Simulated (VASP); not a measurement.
# NbMo17S36 (a cell with a defect) in VASP: a series of runs

NbMo17S36 (a cell with a defect) is run at these levels: PBE; tasks: single point.

All numbers are computed with VASP 6.6.1; they aren't measurements. Logs are shortened: lines on timing, memory, paths and dates and some standing lists are left out, and cuts for length are marked.

### 1 The cell of the first run

The cell holds a defect, 54 atoms: a = 9.367 Å, b = 9.367 Å, c = 12.083 Å, α = 90.00°, β = 90.00°, γ = 120.00°.

### 2 Single point, PBE

File INCAR:

```
ALGO = Normal
EDIFF = 1E-6
ENCUT = 400
GGA = PE
GGA_COMPAT = False
ISIF = 2
ISMEAR = -1
LASPH = True
LCHARG = False
LREAL = Auto
LWAVE = False
NBANDS = 266
NELM = 120
PREC = Accurate
SIGMA = 0.01
```

File KPOINTS:

```
Automatic mesh
0
Gamma
  1 1 1
  0.25 0.25 0.25
```

File POSCAR:

```
NbMo17S36
1.0
    9.3669867963      0.0000000847      0.0000000000
   -4.6834934715      8.1120484801      0.0000000000
    0.0000000000      0.0000000000     12.0827026882
Mo S Nb
17 36 1
Direct
    0.2218401628      0.1121167914      0.2497131762
    0.1089722154      0.2203505792      0.7505552220
    0.2219913420      0.4454927121      0.2498186248
    0.1092418656      0.5537509834      0.7505511798
    0.2222402820      0.7788815363      0.2497165604
    0.1109822695      0.8878238505      0.7505381925
    0.5551711774      0.1121293553      0.2497137494
    0.4446596021      0.2198235453      0.7505747013
    0.5554365715      0.4456038601      0.2496992435
    0.5555285452      0.7789589272      0.2496823133
    0.4450431048      0.8891350829      0.7505734959
    0.8885725280      0.1121409440      0.2496485288
    0.7773227086      0.2213783571      0.7504860888
    0.8886553389      0.4454988257      0.2497193265
    0.7786412179      0.5540640552      0.7506033908
    0.8889178366      0.7788842850      0.2497659183
    0.7784698864      0.8896151727      0.7505005902
    0.2213578278      0.1111076075      0.6204563760
    0.1113157254      0.2229234616      0.3804293977
    0.2212054877      0.1110026893      0.8806297258
    0.1110926674      0.2226948780      0.1191004848
    0.2167341186      0.4417716906      0.6187794255
    0.1115782171      0.5564353504      0.3804814170
    0.2165735582      0.4416449535      0.8822616358
    0.1112574911      0.5558896610      0.1191120153
    0.2216558637      0.7773057468      0.6203163514
    0.1118547609      0.8897039063      0.3804552705
    0.2214290436      0.7771765711      0.8807491761
    0.1114145014      0.8892624230      0.1190186422
    0.5549411662      0.1106955606      0.6197651310
    0.4446868978      0.2230473445      0.3803636686
    0.5548742791      0.1106161279      0.8812708656
    0.4443392973      0.2226628330      0.1190934535
    0.5571389332      0.4414947592      0.6186119654
    0.4450026677      0.5564572801      0.3804318502
    0.5568812930      0.4412415518      0.8825570842
    0.4445403417      0.5560018008      0.1190304449
    0.5570200990      0.7813892741      0.6189493860
    0.4451179980      0.8897195560      0.3804523538
    0.5569666147      0.7813669479      0.8822143938
    0.4446985915      0.8893441220      0.1189334189
    0.8878389414      0.1110568997      0.6199263160
    0.7779533527      0.2229234007      0.3803630611
    0.8875725772      0.1109094565      0.8810347146
    0.7775768493      0.2226431802      0.1190032463
    0.8877548057      0.4439498524      0.6197672585
    0.7782443087      0.5563147562      0.3804253320
    0.8876474424      0.4437414922      0.8813130177
    0.7779963789      0.5560510565      0.1190255514
    0.8878793090      0.7774189120      0.6204129004
    0.7784319823      0.8897521440      0.3803541854
    0.8877800564      0.7774854652      0.8806599708
    0.7780473262      0.8892288367      0.1190072733
    0.4445154976      0.5535849988      0.7505817883
```

Potentials or basis: VASP PAW PBE potentials, release 64 (Mo_sv, S, Nb_sv).

Started as:

```sh
$ cat potpaw_PBE.64/Mo_sv/POTCAR potpaw_PBE.64/S/POTCAR potpaw_PBE.64/Nb_sv/POTCAR > POTCAR
$ mpirun -np 1 vasp_std > vasp.out
```

OUTCAR:

```text
EDIFF = 1E-6
   ENCUT = 400
   GGA = PE
   ISIF = 2
   ISMEAR = -1
   LASPH = True
   LREAL = Auto
   NELM = 120
   PREC = Accurate

 ion  position               nearest neighbor table
   1  0.222  0.112  0.250-  21 2.39  19 2.39  33 2.40  27 2.40  31 2.40  29 2.40  16 3.12  12 3.12
                             3 3.12   7 3.12   5 3.12   9 3.12
   2  0.109  0.220  0.751-  20 2.39  18 2.39  42 2.39  44 2.39  24 2.40  22 2.40  17 3.10  13 3.11
                             4 3.12   6 3.12  54 3.13   8 3.15
   3  0.222  0.445  0.250-  25 2.39  23 2.39  19 2.40  37 2.40  21 2.40  35 2.40   5 3.12   1 3.12
                            14 3.12  12 3.12   9 3.12  10 3.12
   4  0.109  0.554  0.751-  24 2.39  22 2.39  46 2.39  48 2.39  28 2.40  26 2.40  15 3.10  13 3.11
                             6 3.12   2 3.12  54 3.14  11 3.14
   5  0.222  0.779  0.250-  29 2.39  27 2.39  23 2.40  41 2.40  25 2.40  39 2.40   7 3.12  10 3.12
                             3 3.12  16 3.12   1 3.12  14 3.12
   6  0.111  0.888  0.751-  28 2.39  26 2.39  50 2.40  20 2.40  52 2.40  18 2.40   8 3.12  15 3.12
                             4 3.12  11 3.12  17 3.12   2 3.12
   7  0.555  0.112  0.250-  33 2.39  31 2.39  45 2.40  39 2.40  43 2.40  41 2.40   5 3.12   1 3.12
                             9 3.12  10 3.12  12 3.12  14 3.12
   8  0.445  0.220  0.751-  32 2.38  30 2.38  18 2.40  20 2.40  36 2.40  34 2.40  11 3.10  13 3.11
                             6 3.12  54 3.13  15 3.13   2 3.15
   9  0.555  0.446  0.250-  37 2.39  35 2.39  31 2.40  49 2.40  33 2.40  47 2.40  14 3.12  10 3.12
[... 51 lines left out ...]
  52  0.888  0.777  0.881-  17 2.39   6 2.40  15 2.40
  53  0.778  0.889  0.119-  16 2.39  10 2.40  12 2.40
  54  0.445  0.554  0.751-  34 2.42  36 2.42  40 2.44  38 2.44  22 2.44  24 2.44   8 3.13  15 3.13
                             2 3.13  17 3.14  11 3.14   4 3.14

  LATTYP: Found a hexagonal cell.
 ALAT       =     9.3669867963
 C/A-ratio  =     1.2899241721

  Lattice vectors:

 A1 = (   9.3669867963,   0.0000000847,   0.0000000000)
 A2 = (  -4.6834934715,   8.1120484801,   0.0000000000)
 A3 = (   0.0000000000,   0.0000000000,  12.0827026882)

Analysis of symmetry for initial positions (statically):
=====================================================================
 Subroutine PRICEL returns:
 Original cell was already a primitive cell.

 Routine SETGRP: Setting up the symmetry group for a
 hexagonal supercell.

 Subroutine GETGRP returns: Found  1 space group operations
 (whereof  1 operations were pure point group operations)
 out of a pool of 24 trial point group operations.

The static configuration has the point symmetry C_1 .

Analysis of symmetry for dynamics (positions and initial velocities):
=====================================================================
 Subroutine PRICEL returns:
 Original cell was already a primitive cell.

 Routine SETGRP: Setting up the symmetry group for a
 hexagonal supercell.

 Subroutine GETGRP returns: Found  1 space group operations
 (whereof  1 operations were pure point group operations)
 out of a pool of 24 trial point group operations.

The dynamic configuration has the point symmetry C_1 .

 Subroutine INISYM returns: Found  1 space group operations
 (whereof  1 operations are pure point group operations),
 and found     1 'primitive' translations

----------------------------------------------------------------------------------------

                                     Primitive cell

  volume of cell :     918.1096

  direct lattice vectors                    reciprocal lattice vectors
     9.366986796  0.000000085  0.000000000     0.106757917  0.061636713  0.000000000
    -4.683493472  8.112048480  0.000000000    -0.000000001  0.123273424  0.000000000
     0.000000000  0.000000000 12.082702688     0.000000000  0.000000000  0.082762940

  length of vectors
     9.366986796  9.366986796 12.082702688     0.123273424  0.123273424  0.082762940

  position of ions in fractional coordinates (direct lattice)
     0.221840163  0.112116791  0.249713176
     0.108972215  0.220350579  0.750555222
     0.221991342  0.445492712  0.249818625
     0.109241866  0.553750983  0.750551180
     0.222240282  0.778881536  0.249716560
     0.110982269  0.887823850  0.750538193
[... 46 lines left out ...]
     0.778047326  0.889228837  0.119007273
     0.444515498  0.553584999  0.750581788

  ion indices of the primitive-cell ions
   primitive index   ion index
                 1           1
                 2           2
                 3           3
                 4           4
                 5           5
                 6           6
[... 46 lines left out ...]
                53          53
                54          54

----------------------------------------------------------------------------------------

 KPOINTS: Automatic mesh

Automatic generation of k-mesh.
 Grid dimensions read from file:
 generate k-points for:    1    1    1

 Generating k-lattice:

  Cartesian coordinates                     Fractional coordinates (reciprocal lattice)
     0.106757917  0.061636713  0.000000000     1.000000000  0.000000000  0.000000000
    -0.000000001  0.123273424  0.000000000     0.000000000  1.000000000  0.000000000
     0.000000000  0.000000000  0.082762940     0.000000000  0.000000000  1.000000000

  Length of vectors
     0.123273424  0.123273424  0.082762940

  Shift w.r.t. Gamma in fractional coordinates (k-lattice)
     0.250000000  0.250000000  0.250000000

 Subroutine IBZKPT returns following result:
 ===========================================

 Found      6 irreducible k-points:

 Following reciprocal coordinates:
            Coordinates               Weight
  0.250000  0.250000  0.250000      2.000000
 -0.250000  0.500000  0.250000      2.000000
  0.500000  0.250000  0.250000      2.000000
 -0.250000 -0.250000  0.250000      2.000000
  0.250000  0.500000  0.250000      2.000000
  0.500000 -0.250000  0.250000      2.000000
   k-points           NKPTS =      6   k-points in BZ     NKDIM =      6   number of bands    NBANDS=    266
   number of dos      NEDOS =    301   number of ions     NIONS =     54
   total plane-waves  NPLWV = 327680
   dimension x,y,z NGX =    64 NGY =   64 NGZ =   80
   dimension x,y,z NGXF=   128 NGYF=  128 NGZF=  160
   ions per type =              17  36   1
   NGX,Y,Z   is equivalent  to a cutoff of  11.36, 11.36, 11.01 a.u.
   NGXF,Y,Z  is equivalent  to a cutoff of  22.72, 22.72, 22.01 a.u.
 SYSTEM =  unknown system
   PREC   = accura    normal or accurate (medium, high low for compatibility)
   ISTART =      0    job   : 0-new  1-cont  2-samecut
   ICHARG =      2    charge: 1-file 2-atom 10-const
   ISPIN  =      1    spin polarized calculation?
   LNONCOLLINEAR =      F non collinear calculations
   LSORBIT =      F    spin-orbit coupling
   LASPH  =      T    aspherical Exc in radial PAW
   ENCUT  =  400.0 eV  29.40 Ry    5.42 a.u.  15.28 15.28 19.70*2*pi/ulx,y,z
   NELM   =    120;   NELMIN=  2; NELMDL= -5     # of ELM steps
   EDIFF  = 0.1E-05   stopping-criterion for ELM
   LREAL  =      T    real-space projection
   EDIFFG = 0.1E-04   stopping-criterion for IOM
   NSW    =      0    number of steps for IOM
   IBRION =     -1    ionic relax: 0-MD 1-quasi-New 2-CG
   NFREE  =      0    steps in history (QN), initial steepest desc. (CG)
   ISIF   =      2    stress and relaxation
   ISYM   =      2    0-nonsym 1-usesym 2-fastsym
   POTIM  = 0.5000    time-step for ionic-motion
   TEBEG  =    0.0;   TEEND  =   0.0 temperature during run
   PSTRESS=    0.0 pullay stress
   NELECT =     467.0000    total number of electrons
   NUPDOWN=      -1.0000    fix difference up-down
   EMIN   =  10.00;   EMAX   =-10.00  energy-range for DOS
   EFERMI =   0.00;   METHOD = LEGACY
   ISMEAR =    -1;   SIGMA  =   0.01  broadening in eV -4-tet -1-fermi 0-gaus
   EFERMI_NEDOS =   21; number of points for ismear=-14 and -15
   IALGO  =     38    algorithm
   IMIX   =      4    mixing-type and parameters
     AMIX     =   0.40;   BMIX     =  1.00
     AMIX_MAG =   1.60;   BMIX_MAG =  1.00
  volume/ion in A,a.u.               =      17.00       114.74
  Fermi-wavevector in a.u.,A,eV,Ry     =   1.306820  2.469531 23.235720  1.707777
  Thomas-Fermi vector in A             =   2.437596
   LORBIT       =      0    0 simple, 1 ext, 2 COOP (PROOUT), +10 PAW based schemes
   GGA     = PE    functional components
   LHFCALC =     F    Hartree Fock is set to
   AEXX    =    0.0000 exact exchange contribution
   IVDW    =     0    specifies the selected vdW correction
   LEPSILON=     F    determine dielectric tensor
   LRPA    =     F    only Hartree local field effects (RPA)
 non-spin polarized calculation
  energy-cutoff  :      400.00
  volume of cell :      918.11
 maximum number of plane-waves:     16670
 NGX is ok and might be reduce to    64
   NGX = 31   NGY = 31   NGZ = 39

 number of electron     467.0000106 magnetization

 Free energy of the ion-electron system (eV)
  ---------------------------------------------------
  ext. energy  EPLUGINS =         0.00000000
  ---------------------------------------------------
  free energy    TOTEN  =      -390.66581143 eV

  energy without entropy =     -390.65343065  energy(sigma->0) =     -390.65962104

 E-fermi :   7.5731     XC(G=0): -11.1199

 val. band max:        7.5686719612   @ k =   0.5000  -0.2500   0.2500
 cond. band min:       7.5842483544   @ k =  -0.2500  -0.2500   0.2500
 fundamental gap:      0.0155763932
 Fermi energy:         7.5730513697

 k-point     1 :       0.2500    0.2500    0.2500
  band No.  band energies     occupation
      1     -53.4405      2.00000
      2     -53.4305      2.00000
      3     -53.4294      2.00000
      4     -53.4098      2.00000
      5     -53.4086      2.00000
      6     -53.4022      2.00000
[... 1477 lines left out ...]
    244       9.8030      0.00000
    245       9.8126      0.00000
 [bands above 245 left out]

------------------------ aborting loop because EDIFF is reached ----------------------------------------

  FORCE on cell =-STRESS in cart. coord.  units (eV):
  Direction    XX          YY          ZZ          XY          YZ          ZX
  --------------------------------------------------------------------------------------
  -------------------------------------------------------------------------------------
  Total       40.4958539     39.2158312     20.0107183     -1.1721667     -0.2770525     -0.0715175
  in kB       70.6686194     68.4348736     34.9203609     -2.0455280     -0.4834795     -0.1248040
  external PRESSURE =      58.0079513 kB  Pullay stress =       0.0000000 kB

 VOLUME and BASIS-vectors are now :
 -----------------------------------------------------------------------------
  energy-cutoff  :      400.00
  volume of cell :      918.11
      direct lattice vectors                 reciprocal lattice vectors
     9.366986796  0.000000085  0.000000000     0.106757917  0.061636713  0.000000000
    -4.683493472  8.112048480  0.000000000    -0.000000001  0.123273424  0.000000000
     0.000000000  0.000000000 12.082702688     0.000000000  0.000000000  0.082762940

 POSITION                                       TOTAL-FORCE (eV/Angst)
 -----------------------------------------------------------------------------------
      1.55288      0.90950      3.01721         0.135509     -0.071720      0.009114
     -0.01127      1.78749      9.06874        -0.136651      0.098000     -0.009413
     -0.00707      3.61386      3.01848         0.126188     -0.073088     -0.002456
     -1.57022      4.49205      9.06869        -0.177001      0.104055     -0.007679
     -1.56616      6.31832      3.01725         0.112914     -0.074056      0.005871
     -3.11855      7.20207      9.06853        -0.176109      0.106646     -0.003566
[... 46 lines left out ...]
      3.12326      7.21347      1.43793        -0.061901      0.051333      0.019383
      1.57106      4.49071      9.06906        -0.235754      0.150110     -0.000973
 -----------------------------------------------------------------------------------
    total drift:                               -0.001272      0.002503     -0.000896

  FREE ENERGIE OF THE ION-ELECTRON SYSTEM (eV)
  ---------------------------------------------------
  free  energy   TOTEN  =      -390.6658114346 eV

  energy  without entropy=     -390.6534306526  energy(sigma->0) =     -390.65962104
```

Run time: 33 min. Hardware: 1 thread of Intel Xeon Platinum 8375C at 2.90GHz (Ice Lake), shared host; peak memory 1.1 GiB.

What came out:

- Free energy: -390.6658 eV
- Pressure: 5.8 GPa
- Largest force: 0.279 eV/Å
- Band gap on the k mesh: zero (an odd number of electrons rules out a gap without spin polarisation)

Forces in eV/Å, atoms in the order of the input:
```
Mo   0.136 -0.072  0.009
Mo  -0.137  0.098 -0.009
Mo   0.126 -0.073 -0.002
Mo  -0.177  0.104 -0.008
Mo   0.113 -0.074  0.006
Mo  -0.176  0.107 -0.004
Mo   0.129 -0.071  0.000
Mo  -0.154  0.133 -0.011
Mo   0.117 -0.081  0.007
Mo   0.125 -0.081  0.004
Mo  -0.181  0.111 -0.005
Mo   0.122 -0.067  0.011
Mo  -0.151  0.083  0.001
Mo   0.127 -0.071  0.008
Mo  -0.181  0.067 -0.004
Mo   0.125 -0.078 -0.007
Mo  -0.158  0.069  0.003
S    0.086 -0.059 -0.002
S   -0.062  0.026 -0.009
S    0.092 -0.054 -0.005
S   -0.050  0.050  0.008
S    0.100 -0.046  0.014
S   -0.065  0.012 -0.014
S    0.105 -0.039 -0.016
S   -0.056  0.051  0.012
S    0.084 -0.057  0.019
S   -0.080  0.018 -0.005
S    0.097 -0.049 -0.023
S   -0.063  0.049  0.014
S    0.075 -0.058  0.030
S   -0.061  0.022 -0.006
S    0.081 -0.050 -0.035
S   -0.049  0.049  0.010
S    0.077 -0.053  0.019
S   -0.067  0.020 -0.002
S    0.087 -0.033 -0.032
S   -0.055  0.046  0.015
S    0.068 -0.046 -0.007
S   -0.074  0.018 -0.012
S    0.075 -0.044 -0.017
S   -0.056  0.044  0.026
S    0.065 -0.052 -0.022
S   -0.056  0.025 -0.005
S    0.079 -0.041  0.019
S   -0.039  0.047  0.019
S    0.094 -0.048  0.030
S   -0.069  0.027 -0.009
S    0.096 -0.039 -0.039
S   -0.058  0.047  0.021
S    0.081 -0.050 -0.001
S   -0.077  0.015 -0.003
S    0.089 -0.053 -0.009
S   -0.062  0.051  0.019
Nb  -0.236  0.150 -0.001
```

Caveat: the k points lie up to 0.39 Å⁻¹ apart, too coarse for converged energies and pressures of a metal; an odd number of electrons without spin polarisation forces a metal; a magnetic or distorted state may lie lower.

[end of part 1 of 2]
